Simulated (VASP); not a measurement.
## Relaxed cell of TaC (Tantalcarbide) with and without spin-orbit coupling

Does spin-orbit coupling change the relaxed cell of TaC (Tantalcarbide)? The starting structure is a measured crystal structure from the Crystallography Open Database. The first relaxation on each setting starts from this cell expanded by 3 % in volume.

Program: VASP 6.6.1. Level of theory: Kohn-Sham DFT with plane waves and PAW; PBEsol and PBEsol + spin-orbit coupling. Results are calculated unless marked as measured.

## 1. Set-up

The structure is cubic, space group Fm-3m (No. 225). Conventional cell: a = 4.454 Å, b = 4.454 Å, c = 4.454 Å, α = 90.00°, β = 90.00°, γ = 90.00°. Nearest to Ta lie 6 C at 2.23 Å. Nearest to C lie 6 Ta at 2.23 Å. Farther neighbours are not listed.

As a file:

```cif
data_structure
_symmetry_space_group_name_H-M 'Fm-3m'
_symmetry_Int_Tables_number 225
_cell_length_a 4.4540
_cell_length_b 4.4540
_cell_length_c 4.4540
_cell_angle_alpha 90.000
_cell_angle_beta 90.000
_cell_angle_gamma 90.000
_cell_volume 88.36
loop_
_atom_site_label
_atom_site_type_symbol
_atom_site_symmetry_multiplicity
_atom_site_Wyckoff_symbol
_atom_site_fract_x
_atom_site_fract_y
_atom_site_fract_z
_atom_site_occupancy
Ta1 Ta 4 a 0.00000 0.00000 0.00000 1
C1 C 4 b 0.50000 0.00000 0.00000 1
```

## 2. Relaxation without spin-orbit coupling

This run starts from the cell of an earlier relaxation, which isn't shown; the restart sets up the plane waves anew.

INCAR reads:

```
SYSTEM = TaC
PREC = Accurate
ENCUT = 520
EDIFF = 1E-06
NELM = 100
ISMEAR = 1
SIGMA = 0.15
LREAL = .FALSE.
ALGO = Normal
GGA = PS
NBANDS = 13
LORBIT = 11
LWAVE = .FALSE.
LCHARG = .FALSE.
KPAR = 4
IBRION = 2
NSW = 50
ISIF = 3
EDIFFG = -0.006
LASPH = .TRUE.
```

POSCAR reads:

```
TaC
1.0
    0.0000000000      2.2218164923      2.2218164923
    2.2218164923      0.0000000000      2.2218164923
    2.2218164923      2.2218164923      0.0000000000
Ta C
1 1
Direct
    0.0000000000      0.0000000000      0.0000000000
    0.5000000000      0.5000000000      0.5000000000
```

KPOINTS reads:

```
Automatic mesh
0
Gamma
14 14 14
0 0 0
```

PAW data sets: Ta_pv and C (PBE family, release 64).

On the command line:

```
mpirun -np 4 vasp_std
```

Output:

```text
[banner, memory and clock lines left out]
running    4 mpi-ranks, on    1 nodes
 distrk:  each k-point on    1 cores,    4 groups
 distr:  one band on    1 cores,    1 groups

 POSCAR found type information on POSCAR TaC
 POSCAR found :  2 types and       2 ions
|                                                                             |
|               ----> ADVICE to this user running VASP <----                  |
|                                                                             |
|     You enforced a specific xc type in the INCAR file but a different       |
|     [... a line on the potential file left out ...]
|     I HOPE YOU KNOW WHAT YOU ARE DOING!                                     |
|                                                                             |

 LDA part: xc-table for (Slater+PW92), standard interpolation
 POSCAR, INCAR and KPOINTS ok, starting setup
 FFT: planning ... GRIDC
 FFT: planning ... GRID_SOFT
 FFT: planning ... GRID
 WAVECAR not read
 entering main loop
       N       E                     dE             d eps       ncg     rms          rms(c)
DAV:   1     0.793549415369E+02    0.79355E+02   -0.79254E+03  2704   0.112E+03
DAV:   2    -0.239645496385E+02   -0.10332E+03   -0.98911E+02  3319   0.297E+02
DAV:   3    -0.267494935849E+02   -0.27849E+01   -0.27580E+01  3262   0.445E+01
DAV:   4    -0.267691905640E+02   -0.19697E-01   -0.19684E-01  3049   0.396E+00
DAV:   5    -0.267693143147E+02   -0.12375E-03   -0.12375E-03  3246   0.296E-01    0.252E+01
DAV:   6    -0.235958926193E+02    0.31734E+01   -0.83847E+00  3118   0.260E+01    0.952E+00
DAV:   7    -0.235514164142E+02    0.44476E-01   -0.38006E-01  3134   0.490E+00    0.613E+00
DAV:   8    -0.235223312723E+02    0.29085E-01   -0.10277E-01  3169   0.244E+00    0.110E+00
DAV:   9    -0.235178071618E+02    0.45241E-02   -0.12530E-02  3159   0.713E-01    0.123E-01
DAV:  10    -0.235177666216E+02    0.40540E-04   -0.72171E-04  3410   0.328E-01    0.418E-02
DAV:  11    -0.235177208090E+02    0.45813E-04   -0.79112E-05  3164   0.864E-02    0.103E-02
DAV:  12    -0.235177206934E+02    0.11562E-06   -0.10827E-05  3284   0.281E-02    0.392E-03
DAV:  13    -0.235177202386E+02    0.45483E-06   -0.27977E-07  1462   0.526E-03
   1 F= -.23517720E+02 E0= -.23517459E+02  d E =-.235177E+02
 curvature:   0.00 expect dE= 0.000E+00 dE for cont linesearch  0.000E+00
 trial: gam= 0.00000 g(F)=  0.000E+00 g(S)=  0.260E-05 ort = 0.000E+00 (trialstep = 0.100E+01)
 search vector abs. value=  0.260E-05
 reached required accuracy - stopping structural energy minimisation
```

Elapsed: 3.4 s, on 4 MPI ranks of Intel Xeon 6975P-C (Granite Rapids), shared host; peak memory 0.6 GiB.

Lines that name or quote the potential files are left out of all logs, and their timing lines are given in words.

From OUTCAR (step 2):

```text
ion  position               nearest neighbor table
   1  0.000  0.000  0.000-   2 2.22   2 2.22   2 2.22   2 2.22   2 2.22   2 2.22
   2  0.500  0.500  0.500-   1 2.22   1 2.22   1 2.22   1 2.22   1 2.22   1 2.22

  LATTYP: Found a face centered cubic cell.
 ALAT       =     4.4436329846

 Subroutine GETGRP returns: Found 48 space group operations
 (whereof 48 operations were pure point group operations)

The static configuration has the point symmetry O_h .

 Found    104 irreducible k-points:

   k-points           NKPTS =    104   k-points in BZ     NKDIM =    104   number of bands    NBANDS=     13

   dimension x,y,z NGX =    24 NGY =   24 NGZ =   24
   dimension x,y,z NGXF=    48 NGYF=   48 NGZF=   48

   ENCUT  =  520.0 eV  38.22 Ry    6.18 a.u.   5.84  5.84  5.84*2*pi/ulx,y,z

   NELECT =      15.0000    total number of electrons

 k-points in reciprocal lattice and weights: Automatic mesh
   0.00000000  0.00000000  0.00000000       0.000
   0.07142857  0.00000000  0.00000000       0.003
   0.14285714  0.00000000  0.00000000       0.003
   0.21428571  0.00000000  0.00000000       0.003
   0.28571429  0.00000000  0.00000000       0.003
   0.35714286  0.00000000  0.00000000       0.003
   0.42857143  0.00000000  0.00000000       0.003
   0.50000000  0.00000000  0.00000000       0.001
   0.07142857  0.07142857  0.00000000       0.002
[...]
-0.28571429  0.42857143  0.21428571       0.009
  -0.28571429  0.50000000  0.21428571       0.004

 average (electrostatic) potential at core
       1 -34.8990       2 -46.8556

 E-fermi :   8.3984

 k-point     1 :       0.0000    0.0000    0.0000
  band No.  band energies     occupation
    ...
      6       6.9498      2.00000
      7       6.9498      2.00000
      8       7.8696      2.00001
      9       7.8696      2.00001
     10       7.8696      2.00001
     11       8.9705     -0.00000
     12       8.9705     -0.00000
     13      15.0152      0.00000

 k-point     2 :       0.0714    0.0000    0.0000
  band No.  band energies     occupation
    ...
      6       6.6079      2.00000
      7       6.6079      2.00000
      8       7.4570      2.00000
      9       7.4570      2.00000
     10       8.2891      1.93909
     11      10.0157     -0.00000
     12      10.0157     -0.00000
     13      15.2944      0.00000

 k-point     3 :       0.1429    0.0000    0.0000
  band No.  band energies     occupation
    ...
      5       5.0094      2.00000
      6       5.5778      2.00000
      7       5.5778      2.00000
      8       7.7418      2.00000
      9       7.7418      2.00000
     10       8.7404     -0.00586
     11      11.6137      0.00000
     12      11.6137      0.00000
     13      15.9916      0.00000

  Total       -0.0059888     -0.0059888     -0.0059888      0.0000000      0.0000000      0.0000000
  in kB       -0.4374188     -0.4374188     -0.4374188      0.0000000      0.0000000      0.0000000
  external PRESSURE =      -0.4374188 kB  Pullay stress =       0.0000000 kB

  energy-cutoff  :      520.00
  volume of cell :       21.94
      direct lattice vectors                 reciprocal lattice vectors
     0.000000000  2.221816492  2.221816492    -0.225041088  0.225041088  0.225041088
     2.221816492  0.000000000  2.221816492     0.225041088 -0.225041088  0.225041088
     2.221816492  2.221816492  0.000000000     0.225041088  0.225041088 -0.225041088

 POSITION                                       TOTAL-FORCE (eV/Angst)
 -----------------------------------------------------------------------------------
      0.00000      0.00000      0.00000         0.000000      0.000000      0.000000
      2.22182      2.22182      2.22182         0.000000      0.000000      0.000000
 -----------------------------------------------------------------------------------
    total drift:                                0.000000     -0.000000     -0.000000

  FREE ENERGIE OF THE ION-ELECTRON SYSTEM (eV)
  ---------------------------------------------------
  free  energy   TOTEN  =       -23.5177202386 eV

  energy  without entropy=      -23.5169370030  energy(sigma->0) =      -23.51745916

 reached required accuracy - stopping structural energy minimisation

 total charge
# of ion       s       p       d       tot
------------------------------------------
    1        0.303   6.279   2.415   8.997
    2        0.861   1.576   0.000   2.437
--------------------------------------------------
tot          1.164   7.855   2.415  11.434

[... 3 further parts left out ...]
```

This run has no spin polarisation. Its electron count is odd, so without a moment it is a metal by construction. The PAW data sets were made with PBE, which is usual practice but a small mismatch for other functionals. The run keeps the 48 symmetry operations of its start, so it cannot find a distortion of lower symmetry.

Without spin-orbit coupling the relaxed cell holds 10.968 Å³ an atom, with a = 4.444 Å.

## 3. Relaxation with spin-orbit coupling

Against step 2 the input has LNONCOLLINEAR = .TRUE., MAGMOM = 0 0 0 0 0 0, GGA_COMPAT = .FALSE. and LSORBIT = .TRUE. (also changed: NBANDS and LMAXMIX). This run starts from the cell of an earlier relaxation, which isn't shown; the restart sets up the plane waves anew.

Edit INCAR of step 2 so:

```diff
@@ -10,3 +10,9 @@
 GGA = PS
-NBANDS = 13
+LNONCOLLINEAR = .TRUE.
+MAGMOM = 0 0 0 0 0 0
+NBANDS = 26
+GGA_COMPAT = .FALSE.
+LASPH = .TRUE.
+LSORBIT = .TRUE.
+LMAXMIX = 4
 LORBIT = 11
@@ -19,2 +25 @@
 EDIFFG = -0.006
-LASPH = .TRUE.
```

POSCAR reads:

```
TaC
1.0
    0.0000000000      2.2224931908      2.2224931908
    2.2224931908      0.0000000000      2.2224931908
    2.2224931908      2.2224931908      0.0000000000
Ta C
1 1
Direct
    0.0000000000      0.0000000000      0.0000000000
    0.5000000000      0.5000000000      0.5000000000
```

KPOINTS is that of step 2.

On the command line:

```
mpirun -np 4 vasp_ncl
```

Output:

```text
[banner, memory and clock lines left out]
running    4 mpi-ranks, on    1 nodes
[...]
[... a notice as in an earlier step ...]

 LDA part: xc-table for (Slater+PW92), standard interpolation
 POSCAR, INCAR and KPOINTS ok, starting setup
[...]
entering main loop
       N       E                     dE             d eps       ncg     rms          rms(c)
DAV:   1     0.113945342503E+03    0.11395E+03   -0.78074E+03  5408   0.119E+03
DAV:   2    -0.217059259355E+02   -0.13565E+03   -0.12886E+03  6450   0.357E+02
DAV:   3    -0.273761756996E+02   -0.56702E+01   -0.55766E+01  6626   0.672E+01
DAV:   4    -0.274402309183E+02   -0.64055E-01   -0.63856E-01  6220   0.726E+00
[...]
DAV:  11    -0.241745265781E+02    0.84621E-04   -0.24996E-04  6128   0.172E-01    0.148E-02
DAV:  12    -0.241745218572E+02    0.47208E-05   -0.18042E-05  6334   0.445E-02    0.880E-03
DAV:  13    -0.241745213926E+02    0.46469E-06   -0.96160E-07  4290   0.102E-02
   1 F= -.24174521E+02 E0= -.24174300E+02  d E =-.241745E+02  mag=     0.0000    -0.0000     0.0000
[...]
reached required accuracy - stopping structural energy minimisation
```

Wall time 12 s (4 MPI ranks); peak memory 1 GiB; 47 s of CPU time.

Parts of OUTCAR (step 3):

```text
  Total       -0.0043977     -0.0043977     -0.0043977      0.0000000      0.0000000      0.0000000
  in kB       -0.3209094     -0.3209094     -0.3209094      0.0000000      0.0000000      0.0000000
  external PRESSURE =      -0.3209094 kB  Pullay stress =       0.0000000 kB

 POSITION                                       TOTAL-FORCE (eV/Angst)
 -----------------------------------------------------------------------------------
      0.00000      0.00000      0.00000         0.000000      0.000000     -0.000000
      2.22249      2.22249      2.22249        -0.000000      0.000000      0.000000
 -----------------------------------------------------------------------------------
    total drift:                                0.000000     -0.000000     -0.000000

  FREE ENERGIE OF THE ION-ELECTRON SYSTEM (eV)
  ---------------------------------------------------
  free  energy   TOTEN  =       -24.1745213926 eV

  energy  without entropy=      -24.1738576062  energy(sigma->0) =      -24.17430013

 magnetization (x)
# of ion       s       p       d       tot
------------------------------------------
    1        0.000   0.000   0.000   0.000
    2        0.000   0.000   0.000   0.000
--------------------------------------------------
tot          0.000   0.000   0.000   0.000

 magnetization (y)
# of ion       s       p       d       tot
------------------------------------------
    1        0.000   0.000  -0.000  -0.000
    2        0.000   0.000   0.000   0.000
--------------------------------------------------
tot          0.000   0.000  -0.000   0.000

 magnetization (z)
# of ion       s       p       d       tot
------------------------------------------
    1        0.000   0.000   0.000   0.000
    2       -0.000   0.000   0.000  -0.000
--------------------------------------------------
tot          0.000   0.000   0.000   0.000

[... 1 part as in an earlier step ...]

[... 3 further parts left out ...]
[key lines of the parts left out:]
E-fermi :   8.3758
```

With spin-orbit coupling the relaxed cell holds 10.978 Å³ an atom, with a = 4.445 Å.

## 4. All runs side by side

| run | volume (Å³/atom) | a (Å) | pressure left (GPa) | core minutes |
| --- | --- | --- | --- | --- |
| without spin-orbit coupling | 10.968 | 4.4436 | -0.044 | 0.76 |
| with spin-orbit coupling | 10.978 | 4.445 | -0.032 | 3.01 |

Core minutes are wall time times ranks, summed over the relaxations behind a row (those for a bulk modulus apart), on shared hosts.

## 5. Results

```yaml
volume_without_spin_orbit_coupling: 10.968 Å³/atom
volume_with_spin_orbit_coupling: 10.978 Å³/atom
```

**Reading.** The run with spin-orbit coupling gives a volume +0.09 % from the one without. The relaxations stop with -0.044 and -0.032 GPa left; at a bulk modulus of 50 GPa, to name a scale, that difference alone shifts the volume by 0.02 %. The k mesh isn't tested here. GGA_COMPAT also differs between the two, which alone can make a change this small. Further runs on this material are not shown.

[Lines on the potential files, build, host, timing and source positions are cut from VASP's logs without a mark.]

[Logs are printed without paths, hosts, clocks, repeated set-up lines and the standing remarks that a program may print on its own settings, such as how far it seeks lower states.]

[Hosts, paths, dates, database ids (printed as entryN), source tags and the programs' standing remarks are cut or masked in the printed files.]
